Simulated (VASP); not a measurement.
# Shielding tensors and field gradients of CaCl2, part 3 of 3

What are the shielding tensors of CaCl2? The cell is of the rutile type, one of the forms listed for this formula. The start is a computed cell from the Materials Project.

VASP 6.6.1, plane waves and PAW; the level of theory is named at each step.

So far. Step 2 (Ground state): The cell has a gap of 5.06 eV on this mesh and a pressure of -2.7 GPa, which holds the misfit of the given cell and coordinates with this functional, and any error of cutoff, mesh and data sets. Forces of up to 0.074 eV/Å remain in these settings, with PBE data sets under LDA.

### 3. Shielding tensors (continued)

Level of this step: chemical shifts by linear response (GIPAW), LDA; plane waves and PAW (Ca_sv, Cl) (VASP).

From OUTCAR (step 3):

```text
 Found     24 irreducible k-points:

   k-points           NKPTS =     24   k-points in BZ     NKDIM =     24   number of bands    NBANDS=     30

   ENCUT  =  380.0 eV  27.93 Ry    5.28 a.u.  10.18 10.18  6.65*2*pi/ulx,y,z

   NELECT =      48.0000    total number of electrons

  Total       -2.7742936     -2.7742936     -3.2838655      0.0000000      0.0000000      0.0000000
  in kB      -25.8920801    -25.8920801    -30.6478411      0.0000000      0.0000000      0.0000000
  external PRESSURE =     -27.4773338 kB  Pullay stress =       0.0000000 kB

  energy-cutoff  :      380.00
  volume of cell :      171.67
      direct lattice vectors                 reciprocal lattice vectors
     6.405238450  0.000000000  0.000000000     0.156122213  0.000000000  0.000000000
     0.000000000  6.405238450  0.000000000     0.000000000  0.156122213  0.000000000
     0.000000000  0.000000000  4.184325450     0.000000000  0.000000000  0.238987147

 POSITION                                       TOTAL-FORCE (eV/Angst)
 -----------------------------------------------------------------------------------
      0.00000      0.00000      0.00000        -0.000000     -0.000000      0.000000
      3.20262      3.20262      2.09216        -0.000000     -0.000000      0.000000
      1.26053      5.14471      2.09216        -0.053218      0.053218     -0.000000
      1.94209      1.94209      0.00000         0.053218      0.053218     -0.000000
      5.14471      1.26053      2.09216         0.053218     -0.053218      0.000000
      4.46315      4.46315      0.00000        -0.053218     -0.053218      0.000000
 -----------------------------------------------------------------------------------
    total drift:                               -0.000000      0.000000     -0.000000

 Electric field gradients after diagonalization (V/A^2)
 (convention: |V_zz| > |V_xx| > |V_yy|)
----------------------------------------------------------------------
 ion       V_xx      V_yy      V_zz     asymmetry (V_yy - V_xx)/ V_zz
----------------------------------------------------------------------
   1       7.270     0.420    -7.690       0.891
   2       7.270     0.420    -7.690       0.891
   3      37.196    14.353   -51.549       0.443
   4      37.196    14.353   -51.549       0.443
   5      37.196    14.353   -51.549       0.443
   6      37.196    14.353   -51.549       0.443
----------------------------------------------------------------------

  ORBITAL MAGNETIC SUSCEPTIBILITY, excluding core contribution
 -------------------------------------------------------------
  Approximate magnetic susceptibility, pGv (10^-6 cm^3/mole)
     1       -104.988034          0.000000          0.000000
     2          0.000000       -104.988034          0.000000
     3          0.000000          0.000000       -104.033188
 -------------------------------------------------------------
  Approximate magnetic susceptibility, vGv (10^-6 cm^3/mole)
     1        -88.096933          0.000000          0.000000
     2          0.000000        -88.096933          0.000000
     3          0.000000          0.000000        -87.355134

  CSA tensor (J. Mason, Solid State Nucl. Magn. Reson. 2, 285 (1993))
  for chemical shielding  (including the isotropic core contribution)

  BDIR labels direction of applied magnetic field (i.e. B0)
  For BDIR==1, B0 along x-axis, etc.
  Induced field listed along cartesian directions for each BDIR
 ------------------------------------------------------------------------------------------
                 EXCLUDING G=0 CONTRIBUTION              INCLUDING G=0 CONTRIBUTION
 ------------------------------------------------------------------------------------------
  ion  BDIR            X           Y           Z                X           Y           Z
          (   iso_shield        span        skew ) (   iso_shield        span        skew )
 ------------------------------------------------------------------------------------------
    1     1     982.1879     19.6707      0.0000         991.2861     19.6707      0.0000
          2      19.6707    982.1879      0.0000          19.6707    991.2861      0.0000
          3       0.0000      0.0000   1003.0392           0.0000      0.0000   1012.0599
          (     989.1383     40.5219     -0.9417 ) (     998.2107     40.4446     -0.9454 )

    2     1     982.1879    -19.6707      0.0000         991.2861    -19.6707      0.0000
          2     -19.6707    982.1879      0.0000         -19.6707    991.2861      0.0000
          3       0.0000      0.0000   1003.0392           0.0000      0.0000   1012.0599
          (     989.1383     40.5219     -0.9417 ) (     998.2107     40.4446     -0.9454 )

    3     1     700.2619   -104.4726      0.0000         709.3601   -104.4726      0.0000
          2    -104.4726    700.2619      0.0000        -104.4726    709.3601      0.0000
          3      -0.0000      0.0000    696.7486          -0.0000      0.0000    705.7694
          (     699.0908    208.9453      0.0336 ) (     708.1632    208.9453      0.0344 )

    4     1     700.2619    104.4726      0.0000         709.3601    104.4726      0.0000
          2     104.4726    700.2619     -0.0000         104.4726    709.3601     -0.0000
          3      -0.0000      0.0000    696.7486          -0.0000      0.0000    705.7694
          (     699.0908    208.9453      0.0336 ) (     708.1632    208.9453      0.0344 )

    5     1     700.2619   -104.4726      0.0000         709.3601   -104.4726      0.0000
          2    -104.4726    700.2619      0.0000        -104.4726    709.3601      0.0000
          3      -0.0000      0.0000    696.7486          -0.0000      0.0000    705.7694
          (     699.0908    208.9453      0.0336 ) (     708.1632    208.9453      0.0344 )

    6     1     700.2619    104.4726      0.0000         709.3601    104.4726      0.0000
          2     104.4726    700.2619     -0.0000         104.4726    709.3601     -0.0000
          3      -0.0000      0.0000    696.7486          -0.0000      0.0000    705.7694
          (     699.0908    208.9453      0.0336 ) (     708.1632    208.9453      0.0344 )
 ------------------------------------------------------------------------------------------

[... 5 parts as in an earlier step ...]

[... 2 further parts left out ...]
```

The atoms bear forces, and field gradients depend strongly on their positions.

Numbers from this step:

* free energy (TOTEN): -27.91 eV
* Fermi energy: -0.6839 eV
* pressure: -2.748 GPa
* gap on the k-mesh: 5.063 eV
* least direct gap on the k-mesh: 5.063 eV

Valence and core; the G = 0 term is that of a spherical sample. NMR shielding, by row:

| atom | isotropic shielding (ppm) | span (ppm) | skew | isotropic shielding without the G = 0 term (ppm) |
| --- | --- | --- | --- | --- |
| Ca1 | 998.2 | 40.44 | -0.9454 | 989.1 |
| Ca2 | 998.2 | 40.44 | -0.9454 | 989.1 |
| Cl3 | 708.2 | 208.9 | 0.0344 | 699.1 |
| Cl4 | 708.2 | 208.9 | 0.0344 | 699.1 |
| Cl5 | 708.2 | 208.9 | 0.0344 | 699.1 |
| Cl6 | 708.2 | 208.9 | 0.0344 | 699.1 |

Electric field gradients, by row:

| atom | Vxx (V/Å²) | Vyy (V/Å²) | Vzz (V/Å²) | asymmetry |
| --- | --- | --- | --- | --- |
| Ca1 | 7.27 | 0.42 | -7.69 | 0.891 |
| Ca2 | 7.27 | 0.42 | -7.69 | 0.891 |
| Cl3 | 37.2 | 14.35 | -51.55 | 0.443 |
| Cl4 | 37.2 | 14.35 | -51.55 | 0.443 |
| Cl5 | 37.2 | 14.35 | -51.55 | 0.443 |
| Cl6 | 37.2 | 14.35 | -51.55 | 0.443 |

### 4. Outcome

```json
{
  "Ca, isotropic shielding": "998.2 ppm",
  "Cl, isotropic shielding": "708.2 ppm"
}
```

What this shows: At LDA the isotropic shieldings are Ca 998.2 ppm; Cl 708.2 ppm. The widest tensor is that of Cl3, with a span (largest less smallest principal value) of 209 ppm. The largest field gradient is Vzz = -51.5 V/Å² at Cl3. Shifts were not obtained, since a shift is the shielding of a reference compound, computed alike, less these values. The G = 0 term is the part set by the sample's shape, taken here for a sphere. Semilocal functionals put the empty Ca 3d states too low, a known bias of shieldings near Ca. No finer mesh was run. The cell is of the rutile type, one of the forms listed for this formula. The atoms weren't relaxed and carry forces of up to 0.075 eV/Å at LDA in the first shielding run, so the numbers belong to the given coordinates, and a relaxation would change them.

Measured cost of the runs behind these results (VASP, LDA, CaCl2, 6 atoms), all on 2 MPI ranks of AMD EPYC 7R43 (Zen 3), shared host:

| run | k-mesh | cutoff | wall time |
| --- | --- | --- | --- |
| SCF | 3×3×5 | 400 eV | 25 s |
| NMR shieldings and field gradients | 4×4×6 | 380 eV | 24 min |

[Lines on the potential files, build, host, timing and source positions are cut from VASP's logs without a mark.]

[Logs are printed without paths, hosts, clocks, repeated set-up lines and the standing remarks that a program may print on its own settings, such as how far it seeks lower states.]

[Hosts, paths, dates, database ids (printed as entryN), source tags and the programs' standing remarks are cut or masked in the printed files.]
